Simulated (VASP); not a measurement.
# Ca3SbP (Pm-3m) in VASP: a series of runs

Ca3SbP is run at these levels: PBEsol; tasks: single point.

Everything below comes from runs of VASP 6.6.1. Logs are shortened: lines on timing, memory, paths and dates and some standing lists are left out, and cuts for length are marked.

### Step 1. The cell of the first run

Symmetry: Pm-3m, No. 221, cubic system. Conventional cell: a = 5.291 Å, b = 5.291 Å, c = 5.291 Å, α = 90.00°, β = 90.00°, γ = 90.00°. Within 3.5 Å of Ca (site symmetry 4/mmm) lie 2 P at 2.65 Å. Within 4.9 Å of Sb (site symmetry m-3m) lie 12 Ca at 3.74 Å and 8 P at 4.58 Å. P (site symmetry m-3m) has 6 Ca at 2.65 Å within 3.5 Å.

### Step 2. Single point, PBEsol

File INCAR:

```
SYSTEM = Ca3SbP
ALGO = Normal ; EDIFF = 1E-6
ENCUT = 520 ; GGA = PS
ISIF = 2 ; ISMEAR = 0
LASPH = .True. ; LCHARG = .False.
LREAL = .False. ; LWAVE = .False.
NBANDS = 28 ; NELM = 60
PREC = Accurate ; SIGMA = 0.01
```

File KPOINTS:

```
k-points
0
Gamma
  3 3 3
  0 0 0
```

File POSCAR:

```
Ca3SbP
1.0
    5.2911982822      0.0000000000      0.0000000000
    0.0000000000      5.2911982822      0.0000000000
    0.0000000000      0.0000000000      5.2911982822
Ca Sb P
3 1 1
Direct
    0.0000000000      0.5000000000      0.5000000000
    0.5000000000      0.0000000000      0.5000000000
    0.5000000000      0.5000000000      0.0000000000
    0.0000000000      0.0000000000      0.0000000000
    0.5000000000      0.5000000000      0.5000000000
```

Potentials or basis: VASP PAW PBE potentials, release 64 (Ca_sv, Sb, P).

Started as:

```console
$ cat potpaw_PBE.64/Ca_sv/POTCAR potpaw_PBE.64/Sb/POTCAR potpaw_PBE.64/P/POTCAR > POTCAR
$ mpirun -np 1 vasp_std > vasp.out
```

OUTCAR:

```text
SYSTEM = Ca3SbP
   EDIFF = 1E-6
   ENCUT = 520
   GGA = PS
   ISIF = 2
   ISMEAR = 0
   LASPH = .True.
   LREAL = .False.
   NELM = 60
   PREC = Accurate

 ion  position               nearest neighbor table
   1  0.000  0.500  0.500-   5 2.65   5 2.65
   2  0.500  0.000  0.500-   5 2.65   5 2.65
   3  0.500  0.500  0.000-   5 2.65   5 2.65
   4  0.000  0.000  0.000-
   5  0.500  0.500  0.500-   1 2.65   2 2.65   3 2.65   3 2.65   2 2.65   1 2.65

  LATTYP: Found a simple cubic cell.
 ALAT       =     5.2911982822

  Lattice vectors:

 A1 = (   5.2911982822,   0.0000000000,   0.0000000000)
 A2 = (   0.0000000000,   5.2911982822,   0.0000000000)
 A3 = (   0.0000000000,   0.0000000000,   5.2911982822)

Analysis of symmetry for initial positions (statically):
=====================================================================
 Subroutine PRICEL returns:
 Original cell was already a primitive cell.

 Routine SETGRP: Setting up the symmetry group for a
 simple cubic supercell.

 Subroutine GETGRP returns: Found 48 space group operations
 (whereof 48 operations were pure point group operations)
 out of a pool of 48 trial point group operations.

The static configuration has the point symmetry O_h .

Analysis of symmetry for dynamics (positions and initial velocities):
=====================================================================
 Subroutine PRICEL returns:
 Original cell was already a primitive cell.

 Routine SETGRP: Setting up the symmetry group for a
 simple cubic supercell.

 Subroutine GETGRP returns: Found 48 space group operations
 (whereof 48 operations were pure point group operations)
 out of a pool of 48 trial point group operations.

The dynamic configuration has the point symmetry O_h .

 Subroutine INISYM returns: Found 48 space group operations
 (whereof 48 operations are pure point group operations),
 and found     1 'primitive' translations

----------------------------------------------------------------------------------------

                                     Primitive cell

  volume of cell :     148.1365

  direct lattice vectors                    reciprocal lattice vectors
     5.291198282  0.000000000  0.000000000     0.188993106  0.000000000  0.000000000
     0.000000000  5.291198282  0.000000000     0.000000000  0.188993106  0.000000000
     0.000000000  0.000000000  5.291198282     0.000000000  0.000000000  0.188993106

  length of vectors
     5.291198282  5.291198282  5.291198282     0.188993106  0.188993106  0.188993106

  position of ions in fractional coordinates (direct lattice)
     0.000000000  0.500000000  0.500000000
     0.500000000  0.000000000  0.500000000
     0.500000000  0.500000000  0.000000000
     0.000000000  0.000000000  0.000000000
     0.500000000  0.500000000  0.500000000

  ion indices of the primitive-cell ions
   primitive index   ion index
                 1           1
                 2           2
                 3           3
                 4           4
                 5           5

----------------------------------------------------------------------------------------

 KPOINTS: k-points

Automatic generation of k-mesh.
 Grid dimensions read from file:
 generate k-points for:    3    3    3

 Generating k-lattice:

  Cartesian coordinates                     Fractional coordinates (reciprocal lattice)
     0.062997702  0.000000000  0.000000000     0.333333333  0.000000000  0.000000000
     0.000000000  0.062997702  0.000000000     0.000000000  0.333333333  0.000000000
     0.000000000  0.000000000  0.062997702     0.000000000  0.000000000  0.333333333

  Length of vectors
     0.062997702  0.062997702  0.062997702

  Shift w.r.t. Gamma in fractional coordinates (k-lattice)
     0.000000000  0.000000000  0.000000000

 Subroutine IBZKPT returns following result:
 ===========================================

 Found      4 irreducible k-points:

 Following reciprocal coordinates:
            Coordinates               Weight
  0.000000  0.000000  0.000000      1.000000
  0.333333  0.000000  0.000000      6.000000
  0.333333  0.333333  0.000000     12.000000
  0.333333  0.333333  0.333333      8.000000
   k-points           NKPTS =      4   k-points in BZ     NKDIM =      4   number of bands    NBANDS=     28
   number of dos      NEDOS =    301   number of ions     NIONS =      5
   total plane-waves  NPLWV =  64000
   dimension x,y,z NGX =    40 NGY =   40 NGZ =   40
   dimension x,y,z NGXF=    80 NGYF=   80 NGZF=   80
   ions per type =               3   1   1
   NGX,Y,Z   is equivalent  to a cutoff of  12.57, 12.57, 12.57 a.u.
   NGXF,Y,Z  is equivalent  to a cutoff of  25.14, 25.14, 25.14 a.u.
 SYSTEM =  Ca3SbP
   PREC   = accura    normal or accurate (medium, high low for compatibility)
   ISTART =      0    job   : 0-new  1-cont  2-samecut
   ICHARG =      2    charge: 1-file 2-atom 10-const
   ISPIN  =      1    spin polarized calculation?
   LNONCOLLINEAR =      F non collinear calculations
   LSORBIT =      F    spin-orbit coupling
   LASPH  =      T    aspherical Exc in radial PAW
   ENCUT  =  520.0 eV  38.22 Ry    6.18 a.u.   9.84  9.84  9.84*2*pi/ulx,y,z
   NELM   =     60;   NELMIN=  2; NELMDL= -5     # of ELM steps
   EDIFF  = 0.1E-05   stopping-criterion for ELM
   LREAL  =      F    real-space projection
   EDIFFG = 0.1E-04   stopping-criterion for IOM
   NSW    =      0    number of steps for IOM
   IBRION =     -1    ionic relax: 0-MD 1-quasi-New 2-CG
   NFREE  =      0    steps in history (QN), initial steepest desc. (CG)
   ISIF   =      2    stress and relaxation
   ISYM   =      2    0-nonsym 1-usesym 2-fastsym
   POTIM  = 0.5000    time-step for ionic-motion
   TEBEG  =    0.0;   TEEND  =   0.0 temperature during run
   PSTRESS=    0.0 pullay stress
   NELECT =      40.0000    total number of electrons
   NUPDOWN=      -1.0000    fix difference up-down
   EMIN   =  10.00;   EMAX   =-10.00  energy-range for DOS
   EFERMI =   0.00;   METHOD = LEGACY
   ISMEAR =     0;   SIGMA  =   0.01  broadening in eV -4-tet -1-fermi 0-gaus
   EFERMI_NEDOS =   21; number of points for ismear=-14 and -15
   IALGO  =     38    algorithm
   IMIX   =      4    mixing-type and parameters
     AMIX     =   0.40;   BMIX     =  1.00
     AMIX_MAG =   1.60;   BMIX_MAG =  1.00
  volume/ion in A,a.u.               =      29.63       199.93
  Fermi-wavevector in a.u.,A,eV,Ry     =   1.058134  1.999584 15.233738  1.119648
  Thomas-Fermi vector in A             =   2.193433
   LORBIT       =      0    0 simple, 1 ext, 2 COOP (PROOUT), +10 PAW based schemes
   GGA     = PS    functional components
   LHFCALC =     F    Hartree Fock is set to
   AEXX    =    0.0000 exact exchange contribution
   IVDW    =     0    specifies the selected vdW correction
   LEPSILON=     F    determine dielectric tensor
   LRPA    =     F    only Hartree local field effects (RPA)
 non-spin polarized calculation
 Gauss-broadening in eV      SIGMA  =   0.01
  energy-cutoff  :      520.00
  volume of cell :      148.14
 maximum number of plane-waves:      3998
 NGX is ok and might be reduce to    40
   NGX = 19   NGY = 19   NGZ = 19

 number of electron      39.9999985 magnetization

 Free energy of the ion-electron system (eV)
  ---------------------------------------------------
  ext. energy  EPLUGINS =         0.00000000
  ---------------------------------------------------
  free energy    TOTEN  =       -21.60113845 eV

  energy without entropy =      -21.60113845  energy(sigma->0) =      -21.60113845

 E-fermi :   3.7643     XC(G=0):  -8.8806

 val. band max:        3.6793095094   @ k =   0.0000   0.0000   0.0000
 cond. band min:       4.2179899537   @ k =   0.0000   0.0000   0.0000
 fundamental gap:      0.5386804443
 Fermi energy:         3.7643435851

 k-point     1 :       0.0000    0.0000    0.0000
  band No.  band energies     occupation
      1     -37.1919      2.00000
      2     -37.1626      2.00000
      3     -37.1626      2.00000
      4     -18.3995      2.00000
      5     -18.3995      2.00000
      6     -18.3995      2.00000
      7     -18.3088      2.00000
      8     -18.3088      2.00000
      9     -18.3088      2.00000
     10     -18.2132      2.00000
     11     -18.2132      2.00000
     12     -18.2132      2.00000
     13      -6.3766      2.00000
     14      -4.5721      2.00000
     15       1.8129      2.00000
     16       1.8129      2.00000
     17       1.8129      2.00000
     18       3.6793      2.00000
     19       3.6793      2.00000
     20       3.6793      2.00000
     21       4.2180      0.00000
     22       4.2180      0.00000
     23       4.4062      0.00000
     24       4.5729      0.00000
     25       4.5729      0.00000
     26       4.5729      0.00000
     27       7.2399      0.00000
     28       7.2402      0.00000

 k-point     2 :       0.3333    0.0000    0.0000
  band No.  band energies     occupation
      1     -37.1856      2.00000
      2     -37.1686      2.00000
      3     -37.1625      2.00000
      4     -18.3767      2.00000
      5     -18.3767      2.00000
      6     -18.3657      2.00000
      7     -18.3171      2.00000
      8     -18.3171      2.00000
      9     -18.3105      2.00000
     10     -18.2648      2.00000
     11     -18.2278      2.00000
     12     -18.2278      2.00000
     13      -6.0854      2.00000
     14      -4.5197      2.00000
     15       0.9582      2.00000
     16       1.6502      2.00000
     17       1.8884      2.00000
     18       1.8884      2.00000
     19       2.7951      2.00000
     20       2.7951      2.00000
     21       4.7930      0.00000
     22       4.7998      0.00000
     23       5.0462      0.00000
     24       5.9492      0.00000
     25       5.9492      0.00000
     26       6.2914      0.00000
     27       6.7827      0.00000
     28       7.2671      0.00000

 k-point     3 :       0.3333    0.3333    0.0000
  band No.  band energies     occupation
      1     -37.1804      2.00000
      2     -37.1697      2.00000
      3     -37.1664      2.00000
      4     -18.3996      2.00000
      5     -18.3637      2.00000
      6     -18.3518      2.00000
      7     -18.3348      2.00000
      8     -18.3191      2.00000
      9     -18.3099      2.00000
     10     -18.2741      2.00000
     11     -18.2507      2.00000
     12     -18.1963      2.00000
     13      -5.8079      2.00000
     14      -4.4391      2.00000
     15       0.4516      2.00000
     16       0.6939      2.00000
     17       1.8095      2.00000
     18       1.9931      2.00000
     19       2.5112      2.00000
     20       2.6643      2.00000
     21       5.1245      0.00000
     22       5.3617      0.00000
     23       5.5947      0.00000
     24       5.6143      0.00000
     25       6.2671      0.00000
     26       6.5110      0.00000
     27       7.1650      0.00000
     28       7.3184      0.00000

 k-point     4 :       0.3333    0.3333    0.3333
  band No.  band energies     occupation
      1     -37.1770      2.00000
      2     -37.1697      2.00000
      3     -37.1697      2.00000
      4     -18.4579      2.00000
      5     -18.3745      2.00000
      6     -18.3745      2.00000
      7     -18.3736      2.00000
      8     -18.2800      2.00000
      9     -18.2800      2.00000
     10     -18.2699      2.00000
     11     -18.2009      2.00000
     12     -18.2009      2.00000
     13      -5.5326      2.00000
     14      -4.3836      2.00000
     15       0.5668      2.00000
     16       0.6183      2.00000
     17       0.6183      2.00000
     18       2.1335      2.00000
     19       2.1335      2.00000
     20       2.2102      2.00000
     21       5.6188      0.00000
     22       5.7103      0.00000
     23       5.7103      0.00000
     24       6.1396      0.00000
     25       6.3783      0.00000
     26       6.3783      0.00000
     27       6.9543      0.00000
     28       7.3338      0.00000

------------------------ aborting loop because EDIFF is reached ----------------------------------------

  FORCE on cell =-STRESS in cart. coord.  units (eV):
  Direction    XX          YY          ZZ          XY          YZ          ZX
  --------------------------------------------------------------------------------------
  -------------------------------------------------------------------------------------
  Total        0.8215479      0.8215479      0.8215479     -0.0000000      0.0000000     -0.0000000
  in kB        8.8854896      8.8854896      8.8854896     -0.0000000      0.0000000     -0.0000000
  external PRESSURE =       8.8854896 kB  Pullay stress =       0.0000000 kB

 VOLUME and BASIS-vectors are now :
 -----------------------------------------------------------------------------
  energy-cutoff  :      520.00
  volume of cell :      148.14
      direct lattice vectors                 reciprocal lattice vectors
     5.291198282  0.000000000  0.000000000     0.188993106  0.000000000  0.000000000
     0.000000000  5.291198282  0.000000000     0.000000000  0.188993106  0.000000000
     0.000000000  0.000000000  5.291198282     0.000000000  0.000000000  0.188993106

 POSITION                                       TOTAL-FORCE (eV/Angst)
 -----------------------------------------------------------------------------------
      0.00000      2.64560      2.64560         0.000000      0.000000      0.000000
      2.64560      0.00000      2.64560         0.000000      0.000000      0.000000
      2.64560      2.64560      0.00000         0.000000      0.000000      0.000000
      0.00000      0.00000      0.00000         0.000000      0.000000      0.000000
      2.64560      2.64560      2.64560         0.000000      0.000000      0.000000
 -----------------------------------------------------------------------------------
    total drift:                               -0.000000     -0.000000     -0.000000

  FREE ENERGIE OF THE ION-ELECTRON SYSTEM (eV)
  ---------------------------------------------------
  free  energy   TOTEN  =       -21.6011384476 eV

  energy  without entropy=      -21.6011384476  energy(sigma->0) =      -21.60113845
```

Run time: 13 s. Hardware: 1 thread of Intel Xeon 6975P-C (Granite Rapids), shared host; peak memory 0.23 GiB.

What came out:

- Free energy: -21.6011 eV
- Pressure: 0.9 GPa
- Band gap on the k mesh: 0.54 eV, direct

Caveat: the PAW data sets were made with another functional, which shifts forces and pressure a little; spin-orbit coupling is left out, which moves the levels of the heavy elements.

### Step 3. Single point, PBEsol

This run uses another cell than the first one, of 30.56 Å³/atom, 1.032 times its volume.

File INCAR:

```
PREC     = Accurate       # precision mode
ENCUT    = 520            # plane-wave cutoff, eV
EDIFF    = 1E-7           # SCF threshold, eV
ISMEAR   = 0              # smearing method
SIGMA    = 0.01           # smearing width, eV
LREAL    = False          # projectors in reciprocal space
LASPH    = True           # aspherical terms in the spheres
NELM     = 100            # most SCF steps
ALGO     = Normal         # electronic algorithm
ISIF     = 2              # what is computed and relaxed
LWAVE    = False          # write WAVECAR
LCHARG   = True           # write CHGCAR
GGA      = PS             # functional
LELF     = True           # ELF
LVHAR    = True         
NBANDS   = 28             # bands
```

File KPOINTS:

```
regular mesh
0
Gamma
  3 3 3
```

POSCAR: that of step 2 with these lines changed.

```diff
@@ -2,5 +2,5 @@
 1.0
-    5.2911982822      0.0000000000      0.0000000000
-    0.0000000000      5.2911982822      0.0000000000
-    0.0000000000      0.0000000000      5.2911982822
+    5.3463188978      0.0000000000      0.0000000000
+    0.0000000000      5.3463188978      0.0000000000
+    0.0000000000      0.0000000000      5.3463188978
 Ca Sb P
```

Potentials or basis: VASP PAW PBE potentials, release 64 (Ca_sv, Sb, P).

Started as:

```console
$ cat potpaw_PBE.64/Ca_sv/POTCAR potpaw_PBE.64/Sb/POTCAR potpaw_PBE.64/P/POTCAR > POTCAR
$ mpirun -np 1 vasp_std > vasp.out
```

Wall time 13 s (1 thread of Intel Xeon 6975P-C (Granite Rapids), shared host); peak memory 0.25 GiB.

Results (log left out):

```
Free energy            : -21.6084 eV
Pressure               : -0.4 GPa
Band gap on the k mesh : 0.58 eV, direct
```

Levels at points of the mesh, in eV from the valence-band top:
```tsv
k point	band 18	band 19	band 20	band 21	band 22	band 23
(0.00, 0.00, 0.00)	0.00	0.00	0.00	0.58	0.58	0.64
```

Caveat: the PAW data sets were made with another functional, which shifts forces and pressure a little; spin-orbit coupling is left out, which moves the levels of the heavy elements.

[end of part 1 of 2]
